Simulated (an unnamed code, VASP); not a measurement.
# MnAs: VASP beside the unnamed code, part 2 of 2

One calculation is typed for both programs; each brings its own data sets and cutoff. How far apart do they land? The cell is taken from a series of VASP runs on this material, whose earlier steps may have relaxed, scaled or displaced it; both programs get it as it stands.

VASP 6.6.1 and the unnamed code.

So far: The starting structure; the unnamed code: relaxation of cell and atoms, PBEsol.

### Step 3. VASP: relaxation of cell and atoms, PBEsol

Level of this step: PBEsol, spin-polarised from a ferromagnetic start; plane waves and PAW (As, Mn_pv) (VASP).

The same cell, functional, mesh and smearing now go to VASP, with its own data sets and cutoff.

Lines of VASP's logs that name or quote its potential files are left out.

Contents of INCAR:

```
SYSTEM = MnAs
PREC = Accurate
ENCUT = 450
EDIFF = 1E-06
NELM = 100
ISMEAR = 1
SIGMA = 0.15
LREAL = .FALSE.
ALGO = Normal
GGA = PS
NBANDS = 26
ISPIN = 2
MAGMOM = 0 0 4 4
LMAXMIX = 4
LORBIT = 11
LWAVE = .FALSE.
LCHARG = .FALSE.
KPAR = 4
IBRION = 2
NSW = 50
ISIF = 3
EDIFFG = -0.01
```

Contents of POSCAR:

```
MnAs
1.0
    3.5817834865      0.0000000000      0.0000000000
   -1.7908917433      3.1019154902      0.0000000000
    0.0000000000      0.0000000000      5.3419345149
As Mn
2 2
Direct
    0.6666666667      0.3333333333      0.7500000000
    0.3333333333      0.6666666667      0.2500000000
    0.0000000000      0.0000000000      0.5000000000
    0.0000000000      0.0000000000      0.0000000000
```

Contents of KPOINTS:

```
Automatic mesh
0
Gamma
12 12 6
0 0 0
```

PAW data sets: As and Mn_pv (PBE family, release 64).

Run with:

```console
$ mpirun -np 4 vasp_std
```

Numbers of over 12 decimals in the logs are rounded to 6 here.

The program printed:

```text
[banner, memory and clock lines left out]
running    4 mpi-ranks, on    1 nodes
 distrk:  each k-point on    1 cores,    4 groups
 distr:  one band on    1 cores,    1 groups

 POSCAR found type information on POSCAR AsMn
 POSCAR found :  2 types and       4 ions
|                                                                             |
|               ----> ADVICE to this user running VASP <----                  |
|                                                                             |
|     You enforced a specific xc type in the INCAR file but a different       |
|     [... a line on the potential file left out ...]
|     I HOPE YOU KNOW WHAT YOU ARE DOING!                                     |
|                                                                             |

 LDA part: xc-table for (Slater+PW92), standard interpolation
 POSCAR, INCAR and KPOINTS ok, starting setup
 FFT: planning ... GRIDC
 FFT: planning ... GRID_SOFT
 FFT: planning ... GRID
 WAVECAR not read
 entering main loop
       N       E                     dE             d eps       ncg     rms          rms(c)
DAV:   1     0.328593112368E+03    0.32859E+03   -0.18663E+04  8416   0.140E+03
DAV:   2    -0.133742990719E+02   -0.34197E+03   -0.32852E+03  7978   0.405E+02
DAV:   3    -0.325447933446E+02   -0.19170E+02   -0.18667E+02  9220   0.103E+02
DAV:   4    -0.329345922185E+02   -0.38980E+00   -0.38809E+00  8596   0.142E+01
DAV:   5    -0.329395394658E+02   -0.49472E-02   -0.49463E-02  8952   0.182E+00    0.219E+01
DAV:   6    -0.332871853135E+02   -0.34765E+00   -0.33097E+01  8360   0.614E+01    0.186E+01
DAV:   7    -0.305608464925E+02    0.27263E+01   -0.14212E+01  8228   0.428E+01    0.583E+00
DAV:   8    -0.305372796731E+02    0.23567E-01   -0.88837E-01  8332   0.589E+00    0.250E+00
DAV:   9    -0.305184980093E+02    0.18782E-01   -0.90795E-02  8510   0.280E+00    0.918E-01
DAV:  10    -0.305183335142E+02    0.16450E-03   -0.80037E-03  8350   0.733E-01    0.355E-01
DAV:  11    -0.305186163754E+02   -0.28286E-03   -0.92306E-04  8864   0.254E-01    0.113E-01
DAV:  12    -0.305185916637E+02    0.24712E-04   -0.23738E-04  8546   0.132E-01    0.387E-02
DAV:  13    -0.305185963069E+02   -0.46432E-05   -0.31726E-05  8406   0.427E-02    0.157E-02
DAV:  14    -0.305185976191E+02   -0.13123E-05   -0.18476E-06  6546   0.134E-02    0.622E-03
DAV:  15    -0.305185973669E+02    0.25226E-06   -0.73234E-07  4308   0.575E-03
   1 F= -.30518597E+02 E0= -.30518334E+02  d E =-.305186E+02  mag=     4.9802
 curvature:   0.00 expect dE= 0.000E+00 dE for cont linesearch  0.000E+00
 trial: gam= 0.00000 g(F)=  0.189E-49 g(S)=  0.554E-03 ort = 0.000E+00 (trialstep = 0.100E+01)
 search vector abs. value=  0.554E-03
 bond charge predicted
       N       E                     dE             d eps       ncg     rms          rms(c)
DAV:   1    -0.305342246253E+02   -0.15627E-01   -0.18306E-01  8234   0.515E+00    0.122E+00
DAV:   2    -0.305362950053E+02   -0.20704E-02   -0.16662E-01  8322   0.472E+00    0.136E+00
DAV:   3    -0.305191628264E+02    0.17132E-01   -0.43665E-02  8270   0.252E+00    0.188E-01
DAV:   4    -0.305189489221E+02    0.21390E-03   -0.20024E-03  8082   0.207E-01    0.122E-01
DAV:   5    -0.305187890119E+02    0.15991E-03   -0.59366E-04  8850   0.225E-01    0.360E-02
DAV:   6    -0.305187900716E+02   -0.10596E-05   -0.21090E-05  8146   0.374E-02    0.181E-02
DAV:   7    -0.305187881019E+02    0.19697E-05   -0.22302E-06  7430   0.109E-02    0.749E-03
DAV:   8    -0.305187877829E+02    0.31903E-06   -0.32905E-07  4182   0.450E-03
   2 F= -.30518788E+02 E0= -.30518613E+02  d E =-.190416E-03  mag=     4.9291
 trial-energy change:   -0.000190  1 .order   -0.000191   -0.000554    0.000171
 step:   0.7639(harm=  0.7639)  dis= 0.00000  next Energy=   -30.518809 (dE=-0.211E-03)
 reached required accuracy - stopping structural energy minimisation
```

OUTCAR, selected parts (step 3):

```text
ion  position               nearest neighbor table
   1  0.667  0.333  0.750-   3 2.46   4 2.46   3 2.46   4 2.46   3 2.46   4 2.46
   2  0.333  0.667  0.250-   3 2.46   4 2.46   3 2.46   4 2.46   3 2.46   4 2.46
   3  0.000  0.000  0.500-   1 2.46   2 2.46   1 2.46   2 2.46   1 2.46   2 2.46   4 2.67   4 2.67

  LATTYP: Found a hexagonal cell.
 ALAT       =     3.5817834865
 C/A-ratio  =     1.4914174838

 Subroutine GETGRP returns: Found 24 space group operations
 (whereof 12 operations were pure point group operations)

The static configuration has the point symmetry D_3d.
 The point group associated with its full space group is D_6h.

 Found     76 irreducible k-points:

   k-points           NKPTS =     76   k-points in BZ     NKDIM =     76   number of bands    NBANDS=     26

   dimension x,y,z NGX =    28 NGY =   28 NGZ =   40
   dimension x,y,z NGXF=    56 NGYF=   56 NGZF=   80

   ENCUT  =  450.0 eV  33.07 Ry    5.75 a.u.   6.20  6.20  9.24*2*pi/ulx,y,z

   NELECT =      36.0000    total number of electrons

 k-points in reciprocal lattice and weights: Automatic mesh
   0.00000000  0.00000000  0.00000000       0.001
   0.08333333  0.00000000  0.00000000       0.007
   0.16666667  0.00000000  0.00000000       0.007
   0.25000000  0.00000000  0.00000000       0.007
   0.33333333  0.00000000  0.00000000       0.007
   0.41666667 -0.00000000  0.00000000       0.007
   0.50000000  0.00000000  0.00000000       0.003
   0.08333333  0.08333333  0.00000000       0.007
   0.16666667  0.08333333  0.00000000       0.014
[...]
0.33333333  0.25000000  0.50000000       0.014
   0.33333333  0.33333333  0.50000000       0.002

 average (electrostatic) potential at core
       1 -46.5779       2 -46.5779       3 -66.4518       4 -66.4518

 E-fermi :   8.1309

 spin component 1
 k-point     1 :       0.0000    0.0000    0.0000
  band No.  band energies     occupation
    ...
     14       5.2919      1.00000
     15       5.6558      1.00000
     16       5.6558      1.00000
     17       6.8217      1.00000
     18       6.8217      1.00000
     19       8.5817     -0.00009
     20       8.8603     -0.00000
     21       8.8603     -0.00000
     22      10.2421     -0.00000
     23      11.8098      0.00000
    ...

 k-point     2 :       0.0833    0.0000    0.0000
  band No.  band energies     occupation
    ...
     14       5.2375      1.00000
     15       5.5434      1.00000
     16       5.6962      1.00000
     17       6.7827      1.00000
     18       6.8185      1.00000
     19       8.3713     -0.02294
     20       8.5544     -0.00024
     21       8.7298     -0.00000
     22      10.3883     -0.00000
     23      10.9594     -0.00000
    ...

 k-point     3 :       0.1667    0.0000    0.0000
  band No.  band energies     occupation
    ...
     15       5.2575      1.00000
     16       5.8099      1.00000
     17       6.7008      1.00000
     18       6.8097      1.00000
     19       7.5057      1.00000
     20       8.3380     -0.03247
     21       8.4610     -0.00397
     22      10.1276     -0.00000
     23      10.6769     -0.00000
     24      11.7442      0.00000
    ...

 k-point     4 :       0.2500    0.0000    0.0000
  band No.  band energies     occupation
    ...
     16       5.9740      1.00000
     17       6.6178      1.00000
     18       6.7983      1.00000
     19       6.9154      1.00000
     20       7.7593      1.00128
     21       8.2563      0.00133
     22       9.3657     -0.00000
     23      10.7671     -0.00000
     24      11.8740      0.00000
     25      13.4074      0.00000
    ...

 k-point     5 :       0.3333    0.0000    0.0000
  band No.  band energies     occupation
    ...
     17       6.5492      1.00000
     18       6.5994      1.00000
     19       6.7880      1.00000
     20       7.1182      1.00000
     21       7.8612      1.01451
     22       8.7926     -0.00000
     23      10.4976     -0.00000
     24      12.0541      0.00000
     25      13.3076      0.00000
     26      14.5480      0.00000

 k-point     6 :       0.4167   -0.0000    0.0000
  band No.  band energies     occupation
    ...
     17       6.4064      1.00000
     18       6.5012      1.00000
     19       6.5086      1.00000
     20       6.7819      1.00000
     21       7.3087      1.00000
     22       8.4915     -0.00176
     23      10.1874     -0.00000
     24      12.1928      0.00000
     25      13.3170      0.00000
     26      13.8903      0.00000

  Total        0.0386133      0.0386133      0.0378929     -0.0000000      0.0000000      0.0000000
  in kB        1.0470289      1.0470289      1.0274969     -0.0000000      0.0000000      0.0000000
  external PRESSURE =       1.0405182 kB  Pullay stress =       0.0000000 kB

  energy-cutoff  :      450.00
  volume of cell :       59.09
      direct lattice vectors                 reciprocal lattice vectors
     3.576747430  0.000000000  0.000000000     0.279583622  0.161417679 -0.000000000
    -1.788373715  3.097554138 -0.000000000    -0.000000000  0.322835358  0.000000000
     0.000000000  0.000000000  5.333118752    -0.000000000  0.000000000  0.187507544

 POSITION                                       TOTAL-FORCE (eV/Angst)
 -----------------------------------------------------------------------------------
      1.78837      1.03252      3.99984        -0.000000      0.000000      0.000000
     -0.00000      2.06504      1.33328         0.000000     -0.000000      0.000000
      0.00000      0.00000      2.66656         0.000000      0.000000      0.000000
      0.00000      0.00000      0.00000        -0.000000      0.000000      0.000000
 -----------------------------------------------------------------------------------
    total drift:                               -0.000000      0.000000      0.000000

  FREE ENERGIE OF THE ION-ELECTRON SYSTEM (eV)
  ---------------------------------------------------
  free  energy   TOTEN  =       -30.5187877829 eV

  energy  without entropy=      -30.5182642099  energy(sigma->0) =      -30.51861326

 reached required accuracy - stopping structural energy minimisation

 total charge
# of ion       s       p       d       tot
------------------------------------------
    1        1.211   1.562   0.079   2.852
    2        1.211   1.562   0.079   2.852
    3        0.313   6.308   5.195  11.816
    4        0.313   6.308   5.195  11.816
--------------------------------------------------
tot          3.050  15.739  10.547  29.336

 magnetization (x)
# of ion       s       p       d       tot
------------------------------------------
    1       -0.003  -0.097   0.007  -0.093
    2       -0.003  -0.097   0.007  -0.093
    3        0.026   0.024   2.460   2.510
    4        0.026   0.024   2.460   2.510
--------------------------------------------------
tot          0.046  -0.147   4.934   4.834

[... 6 further parts left out ...]
```

CONTCAR:

```
MnAs
   1.00000000000000
     3.5767474303337283    0.0000000000000812    0.0000000000000000
    -1.7883737152167236    3.0975541376249338   -0.0000000000000000
     0.0000000000000000    0.0000000000000000    5.3331187519351984
  As              Mn
     2     2
Direct
     0.6666666667000030    0.3333333332999970    0.7500000000000000
     0.3333333332999970    0.6666666667000030    0.2500000000000000
     0.0000000000000000    0.0000000000000000    0.5000000000000000
     0.0000000000000000    0.0000000000000000    0.0000000000000000
```

The magnetic state follows from one typed start and may not be the lowest. The run keeps the 24 symmetry operations of its start, so it cannot find a distortion of lower symmetry.

### Step 4. Side by side

Known differences besides the potentials themselves: both relaxations stop at a tolerance, which leaves soft axes loose, and VASP keeps its plane-wave basis; the data sets hold 60 valence electrons in the unnamed code (default PAW (the set named soft_2) files) and 36 in VASP; the cutoff is 420 eV in the unnamed code and 450 eV in VASP; the unnamed code makes its cores anew for this functional, VASP keeps those of its PBE data sets; VASP leaves aspherical gradient terms in its spheres out (LASPH is not set), the unnamed code keeps them; the unnamed code adds a Pulay correction to the stress that steers its cell, VASP none; site moments are counted in spheres of each program's own size. Total energies have different zeros and are not compared.

The two programs side by side:

```tsv
quantity	unnamed code	VASP	difference
volume (Å³)	59.15	59.09	+0.11 %
edge a after relaxation, in the typed setting (Å)	3.579	3.577	+0.06 %
edge c after relaxation, in the typed setting (Å)	5.333	5.333	-0.01 %
total moment (μB)	4.96	4.93	+0.03
moment on Mn3 (μB)	2.45	2.51	-0.06
moment on Mn4 (μB)	2.45	2.51	-0.06
moment on As1 (μB)	-0.08	-0.09	+0.01
moment on As2 (μB)	-0.08	-0.09	+0.01
```

The walks stopped with 0.00 GPa left in the unnamed code and 0.10 GPa in VASP; each walk ends within a tolerance, so the volume difference is uncertain by about these residues over the bulk modulus, most in soft cells.

### Step 5. Summary of results

| Property | Result |
| --- | --- |
| difference in volume (relaxation of cell and atoms, PBEsol) | 0.11 % |

The difference in volume is 0.11 % (relaxation of cell and atoms, PBEsol), within the 1.2 % picked in this series as the mark of a large difference, as far as the stopping tolerances let one tell. 1 further run of this series is not shown here. How closely two codes agree says nothing of how well the functional describes the real material.

[Lines on the potential files, build, host, timing and source positions are cut from VASP's logs without a mark.]

[Logs are printed without paths, hosts, clocks, repeated set-up lines and the standing remarks that a program may print on its own settings, such as how far it seeks lower states.]

[Hosts, paths, dates, database ids (printed as entryN), source tags and the programs' standing remarks are cut or masked in the printed files.]
